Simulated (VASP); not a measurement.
# CoPd (R-3m) in VASP: notebook

The runs below take CoPd through single point, with PBEsol.

Program: VASP 6.6.1. These are calculated values, not measurements. Logs are shortened: lines on timing, memory, paths and dates and some standing lists are left out, and cuts for length are marked.

## 1. The cell of the first run

It takes space group R-3m (No. 166, trigonal). The conventional cell has a = 2.655 Å, b = 2.655 Å, c = 12.708 Å, α = 90.00°, β = 90.00°, γ = 120.00°. Co (site symmetry -3m) has 6 Pd at 2.61 Å and 6 Co at 2.66 Å within 3.4 Å. Within 3.4 Å of Pd (site symmetry -3m) lie 6 Co at 2.61 Å and 6 Pd at 2.66 Å.

## 2. Single point, PBEsol (12.93 Å³/atom)

The input, INCAR:

```
SYSTEM = CoPd
ALGO = Normal ; EDIFF = 1E-6
ENCUT = 600 ; GGA = PS
GGA_COMPAT = .False. ; ISIF = 2
ISMEAR = -1 ; LASPH = .True.
LCHARG = .False. ; LREAL = .False.
LWAVE = .False. ; NBANDS = 16
NELM = 120 ; PREC = Accurate
SIGMA = 0.1
```

The input, KPOINTS:

```
k-points
0
Gamma
  14 14 14
  0 0 0
```

The input, POSCAR:

```
CoPd
1.0
    1.3277425493      0.7665725182      4.2358863311
   -1.3277425493      0.7665725182      4.2358863311
    0.0000000000     -1.5331450365      4.2358863311
Co Pd
1 1
Direct
    0.0000000000      0.0000000000      0.0000000000
    0.5000000000      0.5000000000      0.5000000000
```

Potentials or basis: VASP PAW PBE potentials, release 64 (Co, Pd).

Command:

```
cat potpaw_PBE.64/Co/POTCAR potpaw_PBE.64/Pd/POTCAR > POTCAR
mpirun -np 1 vasp_std > vasp.out
```

OUTCAR:

```text
SYSTEM = CoPd
   EDIFF = 1E-6
   ENCUT = 600
   GGA = PS
   ISIF = 2
   ISMEAR = -1
   LASPH = .True.
   LREAL = .False.
   NELM = 120
   PREC = Accurate

 ion  position               nearest neighbor table
   1  0.000  0.000  0.000-   2 2.61   2 2.61   2 2.61   2 2.61   2 2.61   2 2.61
   2  0.500  0.500  0.500-   1 2.61   1 2.61   1 2.61   1 2.61   1 2.61   1 2.61

  LATTYP: Found a trigonal (rhomboedric) cell.
 ALAT       =     4.5048048474
 COS(alpha) =     0.8262576152

  Lattice vectors:

 A1 = (   1.3277425493,   0.7665725182,   4.2358863311)
 A2 = (  -1.3277425493,   0.7665725182,   4.2358863311)
 A3 = (   0.0000000000,  -1.5331450365,   4.2358863311)

Analysis of symmetry for initial positions (statically):
=====================================================================
 Subroutine PRICEL returns:
 Original cell was already a primitive cell.

 Routine SETGRP: Setting up the symmetry group for a
 trigonal (rhombohedral) supercell.

 Subroutine GETGRP returns: Found 12 space group operations
 (whereof 12 operations were pure point group operations)
 out of a pool of 12 trial point group operations.

The static configuration has the point symmetry D_3d.

Analysis of symmetry for dynamics (positions and initial velocities):
=====================================================================
 Subroutine PRICEL returns:
 Original cell was already a primitive cell.

 Routine SETGRP: Setting up the symmetry group for a
 trigonal (rhombohedral) supercell.

 Subroutine GETGRP returns: Found 12 space group operations
 (whereof 12 operations were pure point group operations)
 out of a pool of 12 trial point group operations.

The dynamic configuration has the point symmetry D_3d.

 Subroutine INISYM returns: Found 12 space group operations
 (whereof 12 operations are pure point group operations),
 and found     1 'primitive' translations

----------------------------------------------------------------------------------------

                                     Primitive cell

  volume of cell :      25.8680

  direct lattice vectors                    reciprocal lattice vectors
     1.327742549  0.766572518  4.235886331     0.376579029  0.217418004  0.078692700
    -1.327742549  0.766572518  4.235886331    -0.376579029  0.217418004  0.078692700
     0.000000000 -1.533145036  4.235886331     0.000000000 -0.434836008  0.078692700

  length of vectors
     4.504804847  4.504804847  4.504804847     0.441899190  0.441899190  0.441899190

  position of ions in fractional coordinates (direct lattice)
     0.000000000  0.000000000  0.000000000
     0.500000000  0.500000000  0.500000000

  ion indices of the primitive-cell ions
   primitive index   ion index
                 1           1
                 2           2

----------------------------------------------------------------------------------------

 KPOINTS: k-points

Automatic generation of k-mesh.
 Grid dimensions read from file:
 generate k-points for:   14   14   14

 Generating k-lattice:

  Cartesian coordinates                     Fractional coordinates (reciprocal lattice)
     0.026898502  0.015529857  0.005620907     0.071428571 -0.000000000  0.000000000
    -0.026898502  0.015529857  0.005620907    -0.000000000  0.071428571  0.000000000
     0.000000000 -0.031059715  0.005620907     0.000000000  0.000000000  0.071428571

  Length of vectors
     0.031564228  0.031564228  0.031564228

  Shift w.r.t. Gamma in fractional coordinates (k-lattice)
     0.000000000  0.000000000  0.000000000

 Subroutine IBZKPT returns following result:
 ===========================================

 Found    288 irreducible k-points:

 Following reciprocal coordinates:
            Coordinates               Weight
  0.000000  0.000000  0.000000      1.000000
  0.071429  0.000000 -0.000000      6.000000
  0.142857  0.000000 -0.000000      6.000000
  0.214286  0.000000 -0.000000      6.000000
  0.285714  0.000000 -0.000000      6.000000
  0.357143  0.000000  0.000000      6.000000
[... 16 lines left out ...]
  0.214286  0.142857 -0.000000     12.000000
  0.285714  0.142857  0.000000     12.000000
 [... further k-points ...]
   k-points           NKPTS =    288   k-points in BZ     NKDIM =    288   number of bands    NBANDS=     16
   number of dos      NEDOS =    301   number of ions     NIONS =      2
   total plane-waves  NPLWV =  46656
   dimension x,y,z NGX =    36 NGY =   36 NGZ =   36
   dimension x,y,z NGXF=    72 NGYF=   72 NGZF=   72
   ions per type =               1   1
   NGX,Y,Z   is equivalent  to a cutoff of  13.29, 13.29, 13.29 a.u.
   NGXF,Y,Z  is equivalent  to a cutoff of  26.57, 26.57, 26.57 a.u.
 SYSTEM =  CoPd
   PREC   = accura    normal or accurate (medium, high low for compatibility)
   ISTART =      0    job   : 0-new  1-cont  2-samecut
   ICHARG =      2    charge: 1-file 2-atom 10-const
   ISPIN  =      1    spin polarized calculation?
   LNONCOLLINEAR =      F non collinear calculations
   LSORBIT =      F    spin-orbit coupling
   LASPH  =      T    aspherical Exc in radial PAW
   ENCUT  =  600.0 eV  44.10 Ry    6.64 a.u.   9.00  9.00  9.00*2*pi/ulx,y,z
   NELM   =    120;   NELMIN=  2; NELMDL= -5     # of ELM steps
   EDIFF  = 0.1E-05   stopping-criterion for ELM
   LREAL  =      F    real-space projection
   EDIFFG = 0.1E-04   stopping-criterion for IOM
   NSW    =      0    number of steps for IOM
   IBRION =     -1    ionic relax: 0-MD 1-quasi-New 2-CG
   NFREE  =      0    steps in history (QN), initial steepest desc. (CG)
   ISIF   =      2    stress and relaxation
   ISYM   =      2    0-nonsym 1-usesym 2-fastsym
   POTIM  = 0.5000    time-step for ionic-motion
   TEBEG  =    0.0;   TEEND  =   0.0 temperature during run
   PSTRESS=    0.0 pullay stress
   NELECT =      19.0000    total number of electrons
   NUPDOWN=      -1.0000    fix difference up-down
   EMIN   =  10.00;   EMAX   =-10.00  energy-range for DOS
   EFERMI =   0.00;   METHOD = LEGACY
   ISMEAR =    -1;   SIGMA  =   0.10  broadening in eV -4-tet -1-fermi 0-gaus
   EFERMI_NEDOS =   21; number of points for ismear=-14 and -15
   IALGO  =     38    algorithm
   IMIX   =      4    mixing-type and parameters
     AMIX     =   0.40;   BMIX     =  1.00
     AMIX_MAG =   1.60;   BMIX_MAG =  1.00
  volume/ion in A,a.u.               =      12.93        87.28
  Fermi-wavevector in a.u.,A,eV,Ry     =   1.477084  2.791284 29.684873  2.181777
  Thomas-Fermi vector in A             =   2.591531
   LORBIT       =      0    0 simple, 1 ext, 2 COOP (PROOUT), +10 PAW based schemes
   GGA     = PS    functional components
   LHFCALC =     F    Hartree Fock is set to
   AEXX    =    0.0000 exact exchange contribution
   IVDW    =     0    specifies the selected vdW correction
   LEPSILON=     F    determine dielectric tensor
   LRPA    =     F    only Hartree local field effects (RPA)
 non-spin polarized calculation
  energy-cutoff  :      600.00
  volume of cell :       25.87
 maximum number of plane-waves:       880
   NGX = 17   NGY = 17   NGZ = 17

 number of electron      18.9999999 magnetization

 Free energy of the ion-electron system (eV)
  ---------------------------------------------------
  ext. energy  EPLUGINS =         0.00000000
  ---------------------------------------------------
  free energy    TOTEN  =       -13.16224789 eV

  energy without entropy =      -12.98635340  energy(sigma->0) =      -13.07430065

 E-fermi :   9.8525     XC(G=0): -13.4133

 val. band max:        9.8515107603   @ k =  -0.2143  -0.2857   0.0714
 cond. band min:       9.8547488787   @ k =  -0.3571   0.2857   0.2143
 fundamental gap:      0.0032381184
 Fermi energy:         9.8524586412

 k-point     1 :       0.0000    0.0000    0.0000
  band No.  band energies     occupation
      1       1.7585      2.00000
      2       4.2555      2.00000
      3       6.5115      2.00000
      4       6.5115      2.00000
      5       7.6902      2.00000
      6       7.6902      2.00000
[... 8 lines left out ...]
     15      29.4119      0.00000
     16      31.1757      0.00000

 k-point     2 :       0.0714    0.0000   -0.0000
  band No.  band energies     occupation
      1       1.9335      2.00000
      2       4.3790      2.00000
      3       6.4242      2.00000
      4       6.6308      2.00000
      5       7.5044      2.00000
      6       7.7057      2.00000
[... 8 lines left out ...]
     15      29.1794      0.00000
     16      30.1109      0.00000

 k-point     3 :       0.1429    0.0000   -0.0000
  band No.  band energies     occupation
      1       2.4372      2.00000
      2       4.7113      2.00000
      3       6.2214      2.00000
      4       6.9720      2.00000
      5       7.0044      2.00000
      6       7.7456      2.00000
[... 8 lines left out ...]
     15      28.3799      0.00000
     16      29.4936      0.00000

 k-point     4 :       0.2143    0.0000   -0.0000
  band No.  band energies     occupation
      1       3.1934      2.00000
      2       5.0523      2.00000
      3       6.1506      2.00000
      4       6.4048      2.00000
      5       7.4597      2.00000
      6       7.8221      2.00000
[... 8 lines left out ...]
     15      27.3883      0.00000
     16      28.8174      0.00000
[... 324 lines left out ...]
 k-point    22 :       0.1429    0.1429   -0.0000
  band No.  band energies     occupation
      1       2.4945      2.00000
      2       4.7000      2.00000
      3       6.2402      2.00000
      4       6.9759      2.00000
      5       6.9827      2.00000
      6       7.7075      2.00000
[... 8 lines left out ...]
     15      27.8496      0.00000
     16      29.1022      0.00000

 k-point    23 :       0.2143    0.1429   -0.0000
  band No.  band energies     occupation
      1       2.9860      2.00000
      2       4.9715      2.00000
      3       6.0679      2.00000
      4       6.5705      2.00000
      5       7.3148      2.00000
      6       7.7184      2.00000
[... 8 lines left out ...]
     15      26.4882      0.00000
     16      27.4891      0.00000

 k-point    24 :       0.2857    0.1429    0.0000
  band No.  band energies     occupation
      1       3.7114      2.00000
      2       5.3980      2.00000
      3       5.7705      2.00000
      4       6.1561      2.00000
      5       7.4561      2.00000
      6       7.9276      2.00000
[... 8 lines left out ...]
     15      24.8575      0.00000
     16      26.5765      0.00000

 [... further k-points ...]
[... 5 lines left out ...]
  --------------------------------------------------------------------------------------
  -------------------------------------------------------------------------------------
  Total       -1.2485841     -1.2485841     -1.5068137      0.0000000      0.0000000     -0.0000000
  in kB      -77.3331499    -77.3331499    -93.3270394      0.0000000      0.0000000     -0.0000000
  external PRESSURE =     -82.6644464 kB  Pullay stress =       0.0000000 kB

 VOLUME and BASIS-vectors are now :
 -----------------------------------------------------------------------------
  energy-cutoff  :      600.00
  volume of cell :       25.87
      direct lattice vectors                 reciprocal lattice vectors
     1.327742549  0.766572518  4.235886331     0.376579029  0.217418004  0.078692700
    -1.327742549  0.766572518  4.235886331    -0.376579029  0.217418004  0.078692700
     0.000000000 -1.533145036  4.235886331     0.000000000 -0.434836008  0.078692700

 POSITION                                       TOTAL-FORCE (eV/Angst)
 -----------------------------------------------------------------------------------
      0.00000      0.00000      0.00000         0.000000     -0.000000     -0.000000
      0.00000     -0.00000      6.35383         0.000000      0.000000      0.000000
 -----------------------------------------------------------------------------------
    total drift:                                0.000000     -0.000000      0.000000

  FREE ENERGIE OF THE ION-ELECTRON SYSTEM (eV)
  ---------------------------------------------------
  free  energy   TOTEN  =       -13.1622478870 eV

  energy  without entropy=      -12.9863534031  energy(sigma->0) =      -13.07430065
```

Wall time 8 min (1 thread of Intel Xeon 8259CL, shared host); peak memory 0.34 GiB.

Results:

```yaml
Free_energy: -13.1622 eV
Pressure: -8.3 GPa
Band_gap_on_the_k_mesh: zero (an odd number of electrons rules out a gap without spin polarisation)
```

Stress tensor (GPa, compression positive):
```
-7.73  0.00  0.00
 0.00 -7.73  0.00
 0.00  0.00 -9.33
```

Caveat: the cell stands under tension; the PAW data sets were made with another functional, which shifts forces and pressure a little; the run has no spin polarisation. Spin polarisation is off, so any magnetic state and its effect on volume and gap are missing.

## 3. Single point, PBEsol

This run uses another cell than the first one, of 13.47 Å³/atom.

The input, INCAR:

```
PREC     = Accurate       # precision mode
ENCUT    = 600            # plane-wave cutoff, eV
EDIFF    = 1E-6           # SCF threshold, eV
ISMEAR   = -1             # smearing method
SIGMA    = 0.1            # smearing width, eV
LREAL    = F              # projectors in reciprocal space
LASPH    = T              # aspherical terms in the spheres
NELM     = 120            # most SCF steps
ALGO     = Normal         # electronic algorithm
ISIF     = 2              # what is computed and relaxed
LWAVE    = F              # write WAVECAR
LCHARG   = F              # write CHGCAR
GGA      = PS             # functional
NBANDS   = 16             # bands
GGA_COMPAT= F
```

The input, KPOINTS:

```
regular mesh
0
Gamma
  14 14 14
```

The input, POSCAR:

```
CoPd
1.0
    1.3459330638      0.7770748167      4.2939193827
   -1.3459330638      0.7770748167      4.2939193827
    0.0000000000     -1.5541496334      4.2939193827
Co Pd
1 1
Direct
    0.0000000000      0.0000000000      0.0000000000
    0.5000000000      0.5000000000      0.5000000000
```

Potentials or basis: VASP PAW PBE potentials, release 64 (Co, Pd).

Command:

```
cat potpaw_PBE.64/Co/POTCAR potpaw_PBE.64/Pd/POTCAR > POTCAR
mpirun -np 1 vasp_std > vasp.out
```

OUTCAR:

```text
PREC = Accurate
   ENCUT = 600
   EDIFF = 1E-6
   ISMEAR = -1
   LREAL = F
   LASPH = T
   NELM = 120
   ISIF = 2
   GGA = PS

 ion  position               nearest neighbor table
   1  0.000  0.000  0.000-   2 2.65   2 2.65   2 2.65   2 2.65   2 2.65   2 2.65
   2  0.500  0.500  0.500-   1 2.65   1 2.65   1 2.65   1 2.65   1 2.65   1 2.65

  LATTYP: Found a trigonal (rhomboedric) cell.
 ALAT       =     4.5665221721
 COS(alpha) =     0.8262576152

  Lattice vectors:

 A1 = (   1.3459330638,   0.7770748167,   4.2939193827)
 A2 = (  -1.3459330638,   0.7770748167,   4.2939193827)
 A3 = (   0.0000000000,  -1.5541496334,   4.2939193827)

Analysis of symmetry for initial positions (statically):
=====================================================================
 Subroutine PRICEL returns:
 Original cell was already a primitive cell.

 Routine SETGRP: Setting up the symmetry group for a
 trigonal (rhombohedral) supercell.

 Subroutine GETGRP returns: Found 12 space group operations
 (whereof 12 operations were pure point group operations)
 out of a pool of 12 trial point group operations.

The static configuration has the point symmetry D_3d.
[... 154 lines left out ...]
  ext. energy  EPLUGINS =         0.00000000
  ---------------------------------------------------
  free energy    TOTEN  =       -13.08327870 eV

  energy without entropy =      -12.89856645  energy(sigma->0) =      -12.99092258

 E-fermi :   9.2128     XC(G=0): -13.1679

 val. band max:        9.2108679636   @ k =   0.3571   0.2143   0.0000
 cond. band min:       9.2142158867   @ k =  -0.2857   0.4286   0.1429
 fundamental gap:      0.0033479231
 Fermi energy:         9.2127944086

 k-point     1 :       0.0000    0.0000    0.0000
  band No.  band energies     occupation
      1       1.4144      2.00000
      2       3.9183      2.00000
      3       6.0702      2.00000
      4       6.0702      2.00000
      5       7.1739      2.00000
      6       7.1739      2.00000
[... 433 lines left out ...]
      3       5.3770      2.00000
      4       5.7320      2.00000
      5       6.9540      2.00000
      6       7.4054      2.00000
[... 8 lines left out ...]
     15      23.8317      0.00000
     16      25.5271      0.00000

 [... further k-points ...]
[... 5 lines left out ...]
  --------------------------------------------------------------------------------------
  -------------------------------------------------------------------------------------
  Total       -2.4552120     -2.4552120     -2.6818459      0.0000000      0.0000000      0.0000000
  in kB     -145.9849733   -145.9849733   -159.4604410      0.0000000      0.0000000      0.0000000
  external PRESSURE =    -150.4767959 kB  Pullay stress =       0.0000000 kB

 VOLUME and BASIS-vectors are now :
 -----------------------------------------------------------------------------
  energy-cutoff  :      600.00
  volume of cell :       26.95
      direct lattice vectors                 reciprocal lattice vectors
     1.345933064  0.777074817  4.293919383     0.371489499  0.214479562  0.077629155
    -1.345933064  0.777074817  4.293919383    -0.371489499  0.214479562  0.077629155
     0.000000000 -1.554149633  4.293919383     0.000000000 -0.428959125  0.077629155

 POSITION                                       TOTAL-FORCE (eV/Angst)
 -----------------------------------------------------------------------------------
      0.00000      0.00000      0.00000         0.000000      0.000000      0.000000
      0.00000      0.00000      6.44088        -0.000000     -0.000000     -0.000000
 -----------------------------------------------------------------------------------
    total drift:                                0.000000     -0.000000      0.000000

  FREE ENERGIE OF THE ION-ELECTRON SYSTEM (eV)
  ---------------------------------------------------
  free  energy   TOTEN  =       -13.0832787042 eV

  energy  without entropy=      -12.8985664468  energy(sigma->0) =      -12.99092258
```

OSZICAR:

```text
N       E                     dE             d eps       ncg     rms          rms(c)
DAV:   1     0.100387230126E+03    0.10039E+03   -0.95763E+03  9320   0.146E+03
DAV:   2    -0.124025648341E+02   -0.11279E+03   -0.10425E+03  9520   0.269E+02
DAV:   3    -0.151613789227E+02   -0.27588E+01   -0.27112E+01 11648   0.528E+01
DAV:   4    -0.151984647724E+02   -0.37086E-01   -0.37074E-01 11904   0.495E+00
DAV:   5    -0.151993737472E+02   -0.90897E-03   -0.90896E-03 11776   0.783E-01    0.157E+01
DAV:   6    -0.252232396684E+02   -0.10024E+02   -0.38007E+01 10296   0.127E+02    0.323E+01
DAV:   7    -0.131185960548E+02    0.12105E+02   -0.10618E+01 11360   0.858E+01    0.294E+00
DAV:   8    -0.131118334576E+02    0.67626E-02   -0.81258E-01 10752   0.113E+01    0.262E+00
DAV:   9    -0.131005946241E+02    0.11239E-01   -0.14943E-01 11784   0.682E+00    0.166E+00
DAV:  10    -0.130841249622E+02    0.16470E-01   -0.31009E-02 12088   0.285E+00    0.381E-01
DAV:  11    -0.130835673559E+02    0.55761E-03   -0.11380E-03 14136   0.448E-01    0.262E-01
DAV:  12    -0.130833788510E+02    0.18850E-03   -0.13144E-04 13408   0.161E-01    0.131E-01
DAV:  13    -0.130832835303E+02    0.95321E-04   -0.13873E-04 11736   0.192E-01    0.313E-02
DAV:  14    -0.130832800986E+02    0.34317E-05   -0.90840E-06 13096   0.320E-02    0.178E-02
DAV:  15    -0.130832787829E+02    0.13157E-05   -0.91392E-07  5544   0.157E-02    0.714E-03
DAV:  16    -0.130832787042E+02    0.78702E-07   -0.40172E-07  5136   0.975E-03
   1 F= -.13083279E+02 E0= -.12990923E+02  d E =-.184712E+00
```

It took 9.2 min on 1 thread of Intel Xeon 8259CL, shared host; peak memory 0.34 GiB.

What came out:

```yaml
Free_energy: -13.0833 eV
Pressure: -15.0 GPa
Band_gap_on_the_k_mesh: zero (an odd number of electrons rules out a gap without spin polarisation)
```

Caveat: the cell stands under tension; the PAW data sets were made with another functional, which shifts forces and pressure a little; the run has no spin polarisation. Spin polarisation is off, so any magnetic state and its effect on volume and gap are missing.

(Part 1 of 2 ends here.)
